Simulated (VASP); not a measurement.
# SrTl (Pm-3m) in VASP: single point with r2SCAN

Aim: the single point of SrTl with r2SCAN.

Program: VASP 6.6.1. These are calculated values, not measurements. Logs are shortened: lines on timing, memory, paths and dates and some standing lists are left out, and cuts for length are marked.

## (1) The cell of the first run

Symmetry: Pm-3m, No. 221, cubic system. The conventional cell has a = 4.006 Å, b = 4.006 Å, c = 4.006 Å, α = 90.00°, β = 90.00°, γ = 90.00°. Sr (site symmetry m-3m) has 8 Tl at 3.47 Å and 6 Sr at 4.01 Å within 4.6 Å. Tl (site symmetry m-3m) has 8 Sr at 3.47 Å and 6 Tl at 4.01 Å within 4.6 Å.

## (2) Single point, r2SCAN

POSCAR

```
SrTl
1.0
    4.0060243400      0.0000000000      0.0000000000
    0.0000000000      4.0060243400      0.0000000000
    0.0000000000      0.0000000000      4.0060243400
Sr Tl
1 1
Direct
    0.0000000000      0.0000000000      0.0000000000
    0.5000000000      0.5000000000      0.5000000000
```

INCAR.step1

```
SYSTEM = SrTl
PREC = Accurate
ENCUT = 520
ISMEAR = -1
SIGMA = 0.1
LREAL = .False.
LASPH = .True.
NELM = 60
NBANDS = 18
GGA = PE
ALGO = Normal
EDIFF = 1E-4
LWAVE = .True.
LCHARG = .False.
```

INCAR.step2

```
SYSTEM = SrTl
PREC = Accurate
ENCUT = 520
EDIFF = 1E-7
ISMEAR = -1
SIGMA = 0.1
LREAL = .False.
LASPH = .True.
NELM = 60
ALGO = Normal
ISIF = 2
LWAVE = .False.
LCHARG = .False.
METAGGA = R2SCAN
LMIXTAU = .True.
NBANDS = 18
ISTART = 1
```

KPOINTS

```
regular mesh
0
Gamma
  8 8 8
  0 0 0
```

Potentials or basis: VASP PAW PBE potentials, release 64 (Sr_sv, Tl_d).

Launch:

```bash
> cat potpaw_PBE.64/Sr_sv/POTCAR potpaw_PBE.64/Tl_d/POTCAR > POTCAR
> cp INCAR.step1 INCAR
> mpirun -np 1 vasp_std > vasp.out
> cp INCAR.step2 INCAR
> mpirun -np 1 vasp_std > vasp.out
```

OUTCAR:

```text
SYSTEM = SrTl
   PREC = Accurate
   ENCUT = 520
   EDIFF = 1E-7
   ISMEAR = -1
   LREAL = .False.
   LASPH = .True.
   NELM = 60
   ISIF = 2
   METAGGA = R2SCAN
   ISTART = 1

 ion  position               nearest neighbor table
   1  0.000  0.000  0.000-   2 3.47   2 3.47   2 3.47   2 3.47   2 3.47   2 3.47   2 3.47   2 3.47

   2  0.500  0.500  0.500-   1 3.47   1 3.47   1 3.47   1 3.47   1 3.47   1 3.47   1 3.47   1 3.47

  LATTYP: Found a simple cubic cell.
 ALAT       =     4.0060243400

  Lattice vectors:

 A1 = (   4.0060243400,   0.0000000000,   0.0000000000)
 A2 = (   0.0000000000,   4.0060243400,   0.0000000000)
 A3 = (   0.0000000000,   0.0000000000,   4.0060243400)

Analysis of symmetry for initial positions (statically):
=====================================================================
 Subroutine PRICEL returns:
 Original cell was already a primitive cell.

 Routine SETGRP: Setting up the symmetry group for a
 simple cubic supercell.

 Subroutine GETGRP returns: Found 48 space group operations
 (whereof 48 operations were pure point group operations)
 out of a pool of 48 trial point group operations.

The static configuration has the point symmetry O_h .

Analysis of symmetry for dynamics (positions and initial velocities):
=====================================================================
 Subroutine PRICEL returns:
 Original cell was already a primitive cell.

 Routine SETGRP: Setting up the symmetry group for a
 simple cubic supercell.

 Subroutine GETGRP returns: Found 48 space group operations
 (whereof 48 operations were pure point group operations)
 out of a pool of 48 trial point group operations.

The dynamic configuration has the point symmetry O_h .

 Subroutine INISYM returns: Found 48 space group operations
 (whereof 48 operations are pure point group operations),
 and found     1 'primitive' translations

----------------------------------------------------------------------------------------

                                     Primitive cell

  volume of cell :      64.2896

  direct lattice vectors                    reciprocal lattice vectors
     4.006024340  0.000000000  0.000000000     0.249624045  0.000000000  0.000000000
     0.000000000  4.006024340  0.000000000     0.000000000  0.249624045  0.000000000
     0.000000000  0.000000000  4.006024340     0.000000000  0.000000000  0.249624045

[... 73 lines left out ...]
 SYSTEM =  SrTl
   PREC   = accura    normal or accurate (medium, high low for compatibility)
   ISTART =      1    job   : 0-new  1-cont  2-samecut
   ICHARG =      0    charge: 1-file 2-atom 10-const
   ISPIN  =      1    spin polarized calculation?
   LNONCOLLINEAR =      F non collinear calculations
   LSORBIT =      F    spin-orbit coupling
   LASPH  =      T    aspherical Exc in radial PAW
   ENCUT  =  520.0 eV  38.22 Ry    6.18 a.u.   7.45  7.45  7.45*2*pi/ulx,y,z
   NELM   =     60;   NELMIN=  2; NELMDL=  0     # of ELM steps
   EDIFF  = 0.1E-06   stopping-criterion for ELM
   LREAL  =      F    real-space projection
   EDIFFG = 0.1E-05   stopping-criterion for IOM
   NSW    =      0    number of steps for IOM
   IBRION =     -1    ionic relax: 0-MD 1-quasi-New 2-CG
   NFREE  =      0    steps in history (QN), initial steepest desc. (CG)
   ISIF   =      2    stress and relaxation
   ISYM   =      2    0-nonsym 1-usesym 2-fastsym
   POTIM  = 0.5000    time-step for ionic-motion
   TEBEG  =    0.0;   TEEND  =   0.0 temperature during run
   PSTRESS=    0.0 pullay stress
   NELECT =      23.0000    total number of electrons
   NUPDOWN=      -1.0000    fix difference up-down
   EMIN   =  10.00;   EMAX   =-10.00  energy-range for DOS
   EFERMI =   0.00;   METHOD = LEGACY
   ISMEAR =    -1;   SIGMA  =   0.10  broadening in eV -4-tet -1-fermi 0-gaus
   EFERMI_NEDOS =   21; number of points for ismear=-14 and -15
   IALGO  =     38    algorithm
   IMIX   =      4    mixing-type and parameters
     AMIX     =   0.40;   BMIX     =  1.00
     AMIX_MAG =   1.60;   BMIX_MAG =  1.00
  volume/ion in A,a.u.               =      32.14       216.92
  Fermi-wavevector in a.u.,A,eV,Ry     =   1.162172  2.196187 18.376634  1.350644
  Thomas-Fermi vector in A             =   2.298736
   LORBIT       =      0    0 simple, 1 ext, 2 COOP (PROOUT), +10 PAW based schemes
   METAGGA = R2SCAN    functional components
   LHFCALC =     F    Hartree Fock is set to
   AEXX    =    0.0000 exact exchange contribution
   IVDW    =     0    specifies the selected vdW correction
   LEPSILON=     F    determine dielectric tensor
   LRPA    =     F    only Hartree local field effects (RPA)
 non-spin polarized calculation
  energy-cutoff  :      520.00
  volume of cell :       64.29
 maximum number of plane-waves:      1751
 NGX is ok and might be reduce to    30
   NGX = 15   NGY = 15   NGZ = 15

 number of electron      23.0000010 magnetization

 Free energy of the ion-electron system (eV)
  ---------------------------------------------------
  ext. energy  EPLUGINS =         0.00000000
  ---------------------------------------------------
  free energy    TOTEN  =       -69.32316147 eV

  energy without entropy =      -69.28184733  energy(sigma->0) =      -69.30250440

 E-fermi :   4.5709     XC(G=0): -10.0003

 val. band max:        4.4842000386   @ k =   0.2500   0.2500   0.0000
 cond. band min:       4.6217155292   @ k =   0.3750   0.2500   0.1250
 fundamental gap:      0.1375154907
 Fermi energy:         4.5708814573

 k-point     1 :       0.0000    0.0000    0.0000
  band No.  band energies     occupation
      1     -32.6557      2.00000
      2     -13.9908      2.00000
      3     -13.9908      2.00000
      4     -13.9908      2.00000
      5      -7.3887      2.00000
      6      -7.3887      2.00000
[... 481 lines left out ...]
      5      -7.3622      2.00000
      6      -7.3026      2.00000
[... 10 lines left out ...]
     17      11.1128      0.00000
     18      11.8278      0.00000

 [... further k-points ...]
[... 5 lines left out ...]
  --------------------------------------------------------------------------------------
  -------------------------------------------------------------------------------------
  Total        0.6007142      0.6007142      0.6007142      0.0000000      0.0000000      0.0000000
  in kB       14.9705480     14.9705480     14.9705480      0.0000000      0.0000000      0.0000000
  external PRESSURE =      14.9705480 kB  Pullay stress =       0.0000000 kB

 VOLUME and BASIS-vectors are now :
 -----------------------------------------------------------------------------
  energy-cutoff  :      520.00
  volume of cell :       64.29
      direct lattice vectors                 reciprocal lattice vectors
     4.006024340  0.000000000  0.000000000     0.249624045  0.000000000  0.000000000
     0.000000000  4.006024340  0.000000000     0.000000000  0.249624045  0.000000000
     0.000000000  0.000000000  4.006024340     0.000000000  0.000000000  0.249624045

 POSITION                                       TOTAL-FORCE (eV/Angst)
 -----------------------------------------------------------------------------------
      0.00000      0.00000      0.00000         0.000000      0.000000      0.000000
      2.00301      2.00301      2.00301         0.000000      0.000000      0.000000
 -----------------------------------------------------------------------------------
    total drift:                                0.000000      0.000000      0.000000

  FREE ENERGIE OF THE ION-ELECTRON SYSTEM (eV)
  ---------------------------------------------------
  free  energy   TOTEN  =       -69.3231614687 eV

  energy  without entropy=      -69.2818473275  energy(sigma->0) =      -69.30250440
```

OUTCAR.step1:

```text
SYSTEM = SrTl
   PREC = Accurate
   ENCUT = 520
   ISMEAR = -1
   LREAL = .False.
   LASPH = .True.
[... 726 lines left out ...]
      0.00000      0.00000      0.00000         0.000000      0.000000      0.000000
      2.00301      2.00301      2.00301         0.000000      0.000000      0.000000
 -----------------------------------------------------------------------------------
    total drift:                                0.000000      0.000000      0.000000

  FREE ENERGIE OF THE ION-ELECTRON SYSTEM (eV)
  ---------------------------------------------------
  free  energy   TOTEN  =        -4.7077326403 eV

  energy  without entropy=       -4.6639394718  energy(sigma->0) =       -4.68583606
```

OSZICAR.step1:

```text
N       E                     dE             d eps       ncg     rms          rms(c)
DAV:   1     0.112367230395E+03    0.11237E+03   -0.11792E+04  1260   0.117E+03
DAV:   2    -0.854519877838E+00   -0.11322E+03   -0.11119E+03  1452   0.255E+02
DAV:   3    -0.470911826645E+01   -0.38546E+01   -0.38298E+01  2012   0.364E+01
DAV:   4    -0.478501707477E+01   -0.75899E-01   -0.75789E-01  1580   0.370E+00
DAV:   5    -0.478589588630E+01   -0.87881E-03   -0.87858E-03  1698   0.432E-01    0.171E+01
DAV:   6    -0.471752911341E+01    0.68367E-01   -0.16334E-01  1400   0.286E+00    0.952E+00
DAV:   7    -0.470892015433E+01    0.86090E-02   -0.75556E-02  1380   0.228E+00    0.842E-01
DAV:   8    -0.470756256046E+01    0.13576E-02   -0.13514E-02  1868   0.701E-01    0.112E-01
DAV:   9    -0.470768098199E+01   -0.11842E-03   -0.34099E-04  1174   0.105E-01    0.610E-02
DAV:  10    -0.470773264032E+01   -0.51658E-04   -0.35733E-05   850   0.419E-02
   1 F= -.47077326E+01 E0= -.46858361E+01  d E =-.437932E-01
```

Run time: 2 min. Hardware: 1 thread of Intel Xeon Platinum 8259CL at 2.50GHz (Skylake/Cascade Lake), shared host; peak memory 0.19 GiB.

What came out:

```
Free energy            : -69.3232 eV
Pressure               : 1.5 GPa
Band gap on the k mesh : zero (an odd number of electrons rules out a gap without spin polarisation)
```

Caveat: the PAW data sets were made with another functional, which shifts forces and pressure a little; spin-orbit coupling is left out, which moves the levels of the heavy elements.

The gap in the log of VASP goes by the Fermi energy; the results here count the filled bands.